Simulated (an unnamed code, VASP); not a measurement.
# BaTe in two plane-wave programs, part 2 of 2

Aim: how closely do two programs agree when they are given the same cell, functional and k mesh?  The cell comes out of the VASP series on this material, whose earlier steps may have relaxed, scaled or displaced it; both programs get it as it stands.

VASP 6.6.1 and the unnamed code.

So far. Step 3 (VASP: single point, LDA): The run ends at a pressure of -2.85 GPa. Step 6 (unnamed code: single point, LDA, spin-orbit coupling): The run ends at a pressure of -3.29 GPa.

### 7. VASP: single point, LDA, spin-orbit coupling

Level of this step: LDA, spin-orbit coupling; plane waves and PAW (Ba_sv, Te) (VASP).

The same cell, functional (in two slightly different forms), mesh and smearing now go to VASP, with its own data sets and cutoff.

Input file INCAR:

```
SYSTEM = BaTe
PREC = Accurate
ENCUT = 400
EDIFF = 1E-08
NELM = 100
ISMEAR = 0
SIGMA = 0.02
LREAL = .FALSE.
ALGO = Normal
GGA = CA
LNONCOLLINEAR = .TRUE.
MAGMOM = 0 0 0 0 0 0
NBANDS = 28
GGA_COMPAT = .FALSE.
LASPH = .TRUE.
LSORBIT = .TRUE.
LORBIT = 11
LWAVE = .FALSE.
LCHARG = .FALSE.
KPAR = 4
```

Input file POSCAR:

```
BaTe
1.0
    4.2624660000      0.0000000000      0.0000000000
    0.0000000000      4.2624660000      0.0000000000
    0.0000000000      0.0000000000      4.2624660000
Ba Te
1 1
Direct
    0.0000000000      0.0000000000      0.0000000000
    0.5000000000      0.5000000000      0.5000000000
```

Input file KPOINTS:

```
Automatic mesh
0
Gamma
6 6 6
0 0 0
```

Input file KPOINTS_OPT:

```
points round the band edges
26
Reciprocal
  0.5000000000   0.5000000000   0.0000000000 1
  0.0000000000   0.0000000000   0.0000000000 1
  0.4945728597   0.5000000000   0.0000000000 1
  0.5054271403   0.5000000000   0.0000000000 1
  0.5000000000   0.4945728597   0.0000000000 1
  0.5000000000   0.5054271403   0.0000000000 1
  0.5000000000   0.5000000000  -0.0054271403 1
  0.5000000000   0.5000000000   0.0054271403 1
  0.4796482240   0.5000000000   0.0000000000 1
  0.5203517760   0.5000000000   0.0000000000 1
  0.5000000000   0.4796482240   0.0000000000 1
  0.5000000000   0.5203517760   0.0000000000 1
  0.5000000000   0.5000000000  -0.0203517760 1
  0.5000000000   0.5000000000   0.0203517760 1
 -0.0054271403   0.0000000000   0.0000000000 1
  0.0054271403   0.0000000000   0.0000000000 1
  0.0000000000  -0.0054271403   0.0000000000 1
  0.0000000000   0.0054271403   0.0000000000 1
  0.0000000000   0.0000000000  -0.0054271403 1
  0.0000000000   0.0000000000   0.0054271403 1
 -0.0203517760   0.0000000000   0.0000000000 1
  0.0203517760   0.0000000000   0.0000000000 1
  0.0000000000  -0.0203517760   0.0000000000 1
  0.0000000000   0.0203517760   0.0000000000 1
  0.0000000000   0.0000000000  -0.0203517760 1
  0.0000000000   0.0000000000   0.0203517760 1
```

Potentials, in the order of the species: Ba_sv and Te (LDA family, release 64).

Launch:

```bash
$ mpirun -np 4 vasp_ncl
```

Numbers of over 12 decimals in the logs are rounded to 6 here.

What it wrote:

```text
[... set-up lines as in an earlier step ...]
 entering main loop
       N       E                     dE             d eps       ncg     rms          rms(c)
DAV:   1     0.801405817716E+02    0.80141E+02   -0.54135E+03  1120   0.784E+02
DAV:   2    -0.417772781245E+01   -0.84318E+02   -0.79620E+02  1492   0.166E+02
DAV:   3    -0.959681490999E+01   -0.54191E+01   -0.53684E+01  1536   0.432E+01
DAV:   4    -0.977115922239E+01   -0.17434E+00   -0.17398E+00  1692   0.696E+00
[...]
DAV:  12    -0.961620695210E+01   -0.40857E-05   -0.24258E-06  1280   0.990E-03    0.791E-03
DAV:  13    -0.961620721728E+01   -0.26518E-06   -0.13386E-07  1476   0.223E-03    0.134E-03
DAV:  14    -0.961620722503E+01   -0.77446E-08   -0.26541E-08  1204   0.914E-04
   1 F= -.96162072E+01 E0= -.96162072E+01  d E =-.184164E-43  mag=    -0.0000    -0.0000     0.0000
 Start KPOINTS_OPT (optional k-point list driver)
k-point batch [1-20\26]
       N       E                     dE             ncg
DAV:   1    -0.365495788709E+03   -0.59604E+04     1120
DAV:   2    -0.196805749106E+04   -0.16026E+04     1564
DAV:   3    -0.207640810296E+04   -0.10835E+03     1440
DAV:   4    -0.207973475931E+04   -0.33267E+01     1588
[...]
DAV:   8    -0.207976364402E+04   -0.67888E-06     1256
DAV:   9    -0.207976364405E+04   -0.31119E-07      972
DAV:  10    -0.207976364406E+04   -0.23570E-08      740
k-point batch [21-26\26]
       N       E                     dE             ncg
DAV:   1     0.329148499939E+04   -0.85597E+02      336
DAV:   2     0.278170771071E+04   -0.50978E+03      444
DAV:   3     0.274345610657E+04   -0.38252E+02      480
DAV:   4     0.274151977929E+04   -0.19363E+01      452
DAV:   5     0.274151161032E+04   -0.81690E-02      380
DAV:   6     0.274151146604E+04   -0.14428E-03      408
DAV:   7     0.274151146313E+04   -0.29111E-05      380
DAV:   8     0.274151146303E+04   -0.10420E-06      376
DAV:   9     0.274151146302E+04   -0.42387E-08      328
```

Parts of OUTCAR (step 7):

```text
  Total       -1.3683036     -1.3683036     -1.3683036     -0.0000000     -0.0000000      0.0000000
  in kB      -28.3080712    -28.3080712    -28.3080712     -0.0000000     -0.0000000      0.0000000
  external PRESSURE =     -28.3080712 kB  Pullay stress =       0.0000000 kB

  FREE ENERGIE OF THE ION-ELECTRON SYSTEM (eV)
  ---------------------------------------------------
  free  energy   TOTEN  =        -9.6162072250 eV

  energy  without entropy=       -9.6162072250  energy(sigma->0) =       -9.61620723

 magnetization (x)
# of ion       s       p       d       tot
------------------------------------------
    1        0.000  -0.000   0.000   0.000
    2       -0.000   0.000  -0.000  -0.000
--------------------------------------------------
tot          0.000  -0.000  -0.000   0.000

 magnetization (y)
# of ion       s       p       d       tot
------------------------------------------
    1       -0.000   0.000   0.000  -0.000
    2       -0.000   0.000   0.000  -0.000
--------------------------------------------------
tot         -0.000   0.000   0.000  -0.000

 magnetization (z)
# of ion       s       p       d       tot
------------------------------------------
    1       -0.000   0.000   0.000  -0.000
    2        0.000   0.000   0.000   0.000
--------------------------------------------------
tot         -0.000   0.000   0.000  -0.000

[... 2 parts as in an earlier step ...]

[... 2 further parts left out ...]
[key lines of the parts left out:]
E-fermi :   3.8435
```

The run ends at a pressure of -2.83 GPa.

### 8. Comparison

What differs besides the data sets and the points named for the pairs above, as far as they apply: spin-orbit coupling enters by fully relativistic files in the unnamed code and inside the spheres in VASP; the data sets hold 26 valence electrons in the unnamed code (fully relativistic PAW (standard-fr) files) and 16 in VASP. Total energies have different zeros and are not compared.

Both answers:

```csv
quantity,unnamed code,VASP,difference
pressure (GPa),-3.29,-2.83,-0.46
gap on the k mesh (eV),0.739,0.624,+0.114
```

### 9. Looking for the cause

The difference is large enough to ask for its cause, so further runs change the set-up of one program at a time, as the table lists.

```csv
run,difference in gap on the k mesh (eV)
as above,0.11
"cores kept as stored, as VASP does, whose cores stay as stored",0.11
The unnamed code's larger PAW set (cutoff 430 eV),0.11
```

Wall times of the further runs, in the table's order: the unnamed code 3.4 s and the unnamed code 6.3 s, on 2 threads of Intel Xeon Platinum 8375C at 2.90GHz (Ice Lake), shared host.

### 10. VASP: band structure, LDA

The same path points are solved in both programs, so levels can be compared one by one. The cell compared in this pair holds 77.06 Å³, against 77.44 Å³ for the pair before.

Input file INCAR:

```
SYSTEM = BaTe
PREC = Accurate
ENCUT = 400
EDIFF = 1E-06
NELM = 100
ISMEAR = 0
SIGMA = 0.02
LREAL = .FALSE.
ALGO = Normal
GGA = CA
NBANDS = 20
LORBIT = 11
LWAVE = .FALSE.
LCHARG = .FALSE.
KPAR = 4
ISIF = 2
```

Changes to POSCAR since step 7:

```diff
@@ -2,3 +2,3 @@
 1.0
-    4.2624660000      0.0000000000      0.0000000000
+    4.2411536700      0.0000000000      0.0000000000
     0.0000000000      4.2624660000      0.0000000000
```

KPOINTS is that of step 7.

Input file KPOINTS_OPT:

```
Line mode
16
Line-mode
Reciprocal
  0.00000000   0.00000000   0.00000000 GAMMA
  0.00000000   0.00000000   0.50000000 X

  0.00000000   0.00000000   0.50000000 X
  0.00000000   0.50000000   0.50000000 M

  0.00000000   0.50000000   0.50000000 M
  0.00000000   0.00000000   0.00000000 GAMMA

  0.00000000   0.00000000   0.00000000 GAMMA
  0.50000000   0.00000000   0.00000000 Z

  0.50000000   0.00000000   0.00000000 Z
  0.50000000   0.00000000   0.50000000 R

  0.50000000   0.00000000   0.50000000 R
  0.50000000   0.50000000   0.50000000 A

  0.50000000   0.50000000   0.50000000 A
  0.50000000   0.00000000   0.00000000 Z

  0.00000000   0.00000000   0.50000000 X
  0.50000000   0.00000000   0.50000000 R

  0.00000000   0.50000000   0.50000000 M
  0.50000000   0.50000000   0.50000000 A
```

Launch:

```bash
$ mpirun -np 4 vasp_std
```

What it wrote:

```text
[... set-up lines as in an earlier step ...]
 entering main loop
       N       E                     dE             d eps       ncg     rms          rms(c)
DAV:   1     0.634766567020E+02    0.63477E+02   -0.53823E+03  1600   0.553E+02
DAV:   2    -0.592148121214E+01   -0.69398E+02   -0.64375E+02  2160   0.121E+02
DAV:   3    -0.940650837526E+01   -0.34850E+01   -0.34568E+01  2040   0.257E+01
DAV:   4    -0.946884880605E+01   -0.62340E-01   -0.62307E-01  2092   0.350E+00
[...]
DAV:  12    -0.931716075881E+01   -0.10736E-05   -0.81664E-07  1672   0.382E-03    0.555E-02
DAV:  13    -0.931715928504E+01    0.14738E-05   -0.29575E-06  1736   0.600E-03    0.419E-03
DAV:  14    -0.931715929521E+01   -0.10168E-07   -0.14660E-07   996   0.147E-03
   1 F= -.93171593E+01 E0= -.93171593E+01  d E =-.927572E-20
 Start KPOINTS_OPT (optional k-point list driver)
k-point batch [1-40\144]
       N       E                     dE             ncg
DAV:   1    -0.133020169811E+04   -0.13193E+05     1600
DAV:   2    -0.405906368563E+04   -0.27289E+04     2144
DAV:   3    -0.419659299615E+04   -0.13753E+03     2052
DAV:   4    -0.419984387014E+04   -0.32509E+01     2112
DAV:   5    -0.419990278273E+04   -0.58913E-01     1928
DAV:   6    -0.419990471863E+04   -0.19359E-02     2036
DAV:   7    -0.419990478812E+04   -0.69493E-04     1800
DAV:   8    -0.419990479067E+04   -0.25531E-05     1368
DAV:   9    -0.419990479081E+04   -0.14038E-06     1120
[...]
k-point batch [121-144\144]
       N       E                     dE             ncg
DAV:   1     0.425777972347E+04   -0.12355E+05      960
DAV:   2     0.274897415807E+04   -0.15088E+04     1340
DAV:   3     0.268076084575E+04   -0.68213E+02     1264
DAV:   4     0.267943579295E+04   -0.13251E+01     1192
DAV:   5     0.267939896577E+04   -0.36827E-01     1212
DAV:   6     0.267939795915E+04   -0.10066E-02     1176
DAV:   7     0.267939792476E+04   -0.34397E-04     1176
DAV:   8     0.267939792357E+04   -0.11806E-05      864
DAV:   9     0.267939792350E+04   -0.75896E-07      744
```

From OUTCAR (step 10):

```text
  Total       -1.1916395     -1.3641036     -1.3641036      0.0000000      0.0000000      0.0000000
  in kB      -24.7770515    -28.3629946    -28.3629946      0.0000000      0.0000000      0.0000000
  external PRESSURE =     -27.1676802 kB  Pullay stress =       0.0000000 kB

 POSITION                                       TOTAL-FORCE (eV/Angst)
 -----------------------------------------------------------------------------------
      0.00000      0.00000      0.00000         0.000000      0.000000      0.000000
      2.12058      2.13123      2.13123         0.000000      0.000000      0.000000
 -----------------------------------------------------------------------------------
    total drift:                               -0.000000      0.000000      0.000000

  FREE ENERGIE OF THE ION-ELECTRON SYSTEM (eV)
  ---------------------------------------------------
  free  energy   TOTEN  =        -9.3171592952 eV

  energy  without entropy=       -9.3171592952  energy(sigma->0) =       -9.31715930

[... 3 further parts left out ...]
[key lines of the parts left out:]
E-fermi :   3.8021
```

The run ends at a pressure of -2.72 GPa.

### 11. The unnamed code: band structure, LDA

The same cell, functional (in two slightly different forms), mesh and smearing now go to the unnamed code, which takes its cutoff from its data sets.

The cell comes out of the VASP series on this material, whose earlier steps may have relaxed, scaled or displaced it; both programs get it as it stands.

Input file input.yaml:

```yaml
crystal:
  lattice:
    - [4.24115367, 0.0, 0.0]
    - [0.0, 4.262466, 0.0]
    - [0.0, 0.0, 4.262466]
  atoms:
    - { symbol: Ba, position: [0.0, 0.0, 0.0] }
    - { symbol: Te, position: [0.5, 0.5, 0.5] }
hamiltonian:
  xc: lda
  pseudopotentials: { kind: paw }
kpoints:
  mp_grid: { grid: [6, 6, 6] }
  band_path:
    path:
      - [0.0, 0.0, 0.0]
      - [0.0, 0.0, 0.13333]
      - [0.0, 0.0, 0.3]
      - [0.0, 0.0, 0.46667]
      - [0.0, 0.1, 0.5]
      - [0.0, 0.26667, 0.5]
      - [0.0, 0.43333, 0.5]
      - [0.0, 0.5, 0.5]
      - [0.0, 0.43333, 0.43333]
      - [0.0, 0.26667, 0.26667]
      - [0.0, 0.1, 0.1]
      - [0.03333, 0.0, 0.0]
      - [0.2, 0.0, 0.0]
      - [0.36667, 0.0, 0.0]
      - [0.5, 0.0, 0.0]
      - [0.5, 0.0, 0.16667]
      - [0.5, 0.0, 0.3]
      - [0.5, 0.0, 0.46667]
      - [0.5, 0.1, 0.5]
      - [0.5, 0.26667, 0.5]
      - [0.5, 0.43333, 0.5]
      - [0.5, 0.43333, 0.43333]
      - [0.5, 0.26667, 0.26667]
      - [0.5, 0.1, 0.1]
      - [0.03333, 0.0, 0.5]
      - [0.2, 0.0, 0.5]
      - [0.36667, 0.0, 0.5]
      - [0.0, 0.5, 0.5]
      - [0.16667, 0.5, 0.5]
      - [0.33333, 0.5, 0.5]
      - [0.5, 0.5, 0.5]
    npoints: 1
scf:
  occupations: { method: gaussian, width: 0.02 }
  n_extra_bands: 7
output:
  forces: true
  stress: true
  eigenvalues: true
```

Launch:

```bash
$ dft run input.yaml --threads 2 --pin off --max-ram 4608MiB --backend cpu --events-out ev --progress --plain --runs-dir out
```

What it wrote:

```text
[...]
Crystal: 2 atoms, lattice volume = 77.056 Å³
Basis set: ecut = 420 eV, 1503 PW (Γ)
Bands: 20, of which v1, the nominal top of the filled ones, is band 13 counted from 1 (12 counted from 0)
Symmetry: 16 space group operations
[...]
k-points: 40 of 216
[...]
k-point 0: bands = [... 9 lower, -2.2706, 7.7811, 7.7811, 7.8240, 8.8974, 8.9009, 10.3562, 12.7387, ... 3 higher]
  k-point 1: bands = [... 9 lower, -2.0755, 6.5989, 7.6601, 7.7063, 9.0478, 9.7171, 11.4026, 12.7962, ... 3 higher]
  k-point 2: bands = [... 9 lower, -1.7020, 5.2939, 7.4227, 7.4743, 9.4188, 11.2949, 12.8497, 13.0385, ... 3 higher]
  k-point 39: bands = [... 9 lower, -1.3593, 5.2896, 5.2928, 5.2928, 12.8004, 12.8004, 12.8234, 14.4707, ... 3 higher]
[key lines of the parts left out:]
SCF converged after 6 iterations
Free energy (F): -12610.104418 eV
Fermi energy:    8.531101 eV
P = ⅓ Tr σ = -3.1901 GPa (-31.901 kbar)
```

Wall time 1.9 s (2 threads of Intel Xeon Platinum 8375C at 2.90GHz (Ice Lake), shared host); peak memory 0.43 GiB; 3.5 s of CPU time.

### 12. Differences

Compared:

```csv
quantity,unnamed code,VASP,difference
pressure (GPa),-3.19,-2.72,-0.47
gap over the path points (eV),0.733,0.622,+0.110
```

Levels at points of the path, from each program's valence-band top (eV; 3 filled, then empty):

```csv
k (reciprocal lattice),unnamed code,VASP
0.000 0.000 0.000,-0.38 -0.38 -0.34 0.73 0.74 2.19,-0.41 -0.41 -0.37 0.62 0.63 2.14
0.000 0.000 0.133,-1.26 -0.46 -0.42 0.83 1.32 2.92,-1.32 -0.51 -0.46 0.72 1.24 2.88
0.000 0.000 0.300,-2.66 -0.70 -0.65 1.17 2.77 4.45,-2.73 -0.76 -0.71 1.06 2.73 4.39
0.000 0.000 0.467,-3.36 -0.85 -0.80 1.50 4.33 4.58,-3.44 -0.93 -0.88 1.38 4.56 4.81
0.000 0.100 0.500,-3.28 -1.01 -0.75 1.59 4.29 4.57,-3.36 -1.09 -0.82 1.47 4.27 4.50
0.000 0.267 0.500,-2.72 -1.59 -0.43 1.61 3.21 3.56,-2.79 -1.66 -0.48 1.50 3.13 3.48
0.000 0.433 0.500,-2.09 -1.97 -0.05 0.99 2.59 3.02,-2.15 -2.04 -0.06 0.89 2.50 2.90
0.000 0.500 0.500,-2.01 -2.01 0.00 0.89 2.53 2.97,-2.07 -2.07 0.00 0.79 2.44 2.85
0.000 0.433 0.433,-2.12 -1.97 -0.10 1.08 2.64 3.02,-2.19 -2.04 -0.11 0.98 2.55 2.90
0.000 0.267 0.267,-2.34 -1.59 -0.50 1.74 2.97 3.37,-2.41 -1.66 -0.55 1.63 2.94 3.38
```

Among the levels compared (up to four filled and three empty ones at each point), filled levels agree within 84 meV and empty ones within 473 meV.

### 13. What moves the difference

The difference is large enough to ask for its cause, so further runs change the set-up of one program at a time, as the table lists.

```csv
run,difference in gap over the path points (eV)
as above,0.11
"cores kept as stored, as VASP does, whose cores stay as stored",0.11
The unnamed code's larger PAW set (cutoff 430 eV),0.11
norm-conserving potentials (cutoff 1120 eV),0.11
```

Wall times of the further runs, in the table's order: the unnamed code 1.8 s, the unnamed code 2.3 s and the unnamed code 7.4 s, on 2 threads of Intel Xeon Platinum 8375C at 2.90GHz (Ice Lake), shared host.

### 14. Summary of results

| Property | Result |
| --- | --- |
| difference in gap on the k mesh (single point, LDA) | 0.11 eV |
| difference in gap on the k mesh (single point, LDA, spin-orbit coupling) | 0.11 eV |
| difference in gap over the path points (band structure, LDA) | 0.11 eV |

The difference in gap on the k mesh is 0.11 eV (single point, LDA, spin-orbit coupling), beyond the 0.08 eV picked in this series as the mark of a large difference. For single point, LDA: no further run halves the difference in gap on the k mesh; only the unnamed code's side was varied, and the unnamed code's runs with other potentials lie closer to each other than to VASP, which for this quantity points to VASP's side; this was not tested here. For single point, LDA, spin-orbit coupling: no further run halves the difference in gap on the k mesh; only the unnamed code's side was varied. For band structure, LDA: no further run halves the difference in gap over the path points; only the unnamed code's side was varied, and the unnamed code's runs with other potentials lie closer to each other than to VASP, which for this quantity points to VASP's side; this was not tested here. 6 further runs on this material are not shown. How closely two codes agree says nothing of how well the functional describes the real material.

[Lines on the potential files, build, host, timing and source positions are cut from VASP's logs without a mark.]

[Logs are printed without paths, hosts, clocks, repeated set-up lines and the standing remarks that a program may print on its own settings, such as how far it seeks lower states.]

[Hosts, paths, dates, database ids (printed as entryN), source tags and the programs' standing remarks are cut or masked in the printed files.]
